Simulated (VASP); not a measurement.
Input of a VASP 6.6.1 run:

The input INCAR:

```
SYSTEM = Ca3PbO
  AGGAC = 0.0
  ALGO = Normal
  EDIFF = 1E-7
  EDIFFG = -0.01
  ENCUT = 600
  GGA = OR
  IBRION = 2
  ISIF = 3
  ISMEAR = -1
  LASPH = .TRUE.
  LCHARG = .FALSE.
  LREAL = .FALSE.
  LUSE_VDW = .TRUE.
  LWAVE = .FALSE.
  NELM = 60
  NSW = 40
  PREC = Accurate
  SIGMA = 0.05
```

File KPOINTS:

```
k-points
0
G
  6 6 6
  0 0 0
```

The input POSCAR:

```
Ca3PbO
1.0
    4.8470000000      0.0000000000      0.0000000000
    0.0000000000      4.8470000000      0.0000000000
    0.0000000000      0.0000000000      4.8470000000
Pb Ca O
1 3 1
Direct
    0.0000000000      0.0000000000      0.0000000000
    0.5000000000      0.5000000000      0.0000000000
    0.5000000000      0.0000000000      0.5000000000
    0.0000000000      0.5000000000      0.5000000000
    0.5000000000      0.5000000000      0.5000000000
```

Potentials or basis: VASP PAW PBE potentials, release 64 (Pb_d, Ca_sv, O).

Run with:

```bash
$ cat potpaw_PBE.64/Pb_d/POTCAR potpaw_PBE.64/Ca_sv/POTCAR potpaw_PBE.64/O/POTCAR > POTCAR
$ mpirun -np 1 vasp_std > vasp.out
```

(1) Predict the relaxed cell.

(2) Predict the relaxed volume.

Results:

(1) a = 4.866 Å, b = 4.866 Å, c = 4.866 Å, α = 90.00°, β = 90.00°, γ = 90.00°.

(2) 23.04 Å³/atom.

Caveat: the PAW data sets were made with another functional, which shifts forces and pressure a little.

Run time: the optPBE-vdW cell relaxation behind this (5 atoms in its input) took 4.3 min on one MPI rank of Intel Xeon 6975P-C (Granite Rapids). The host was shared with other jobs, which can slow a run.
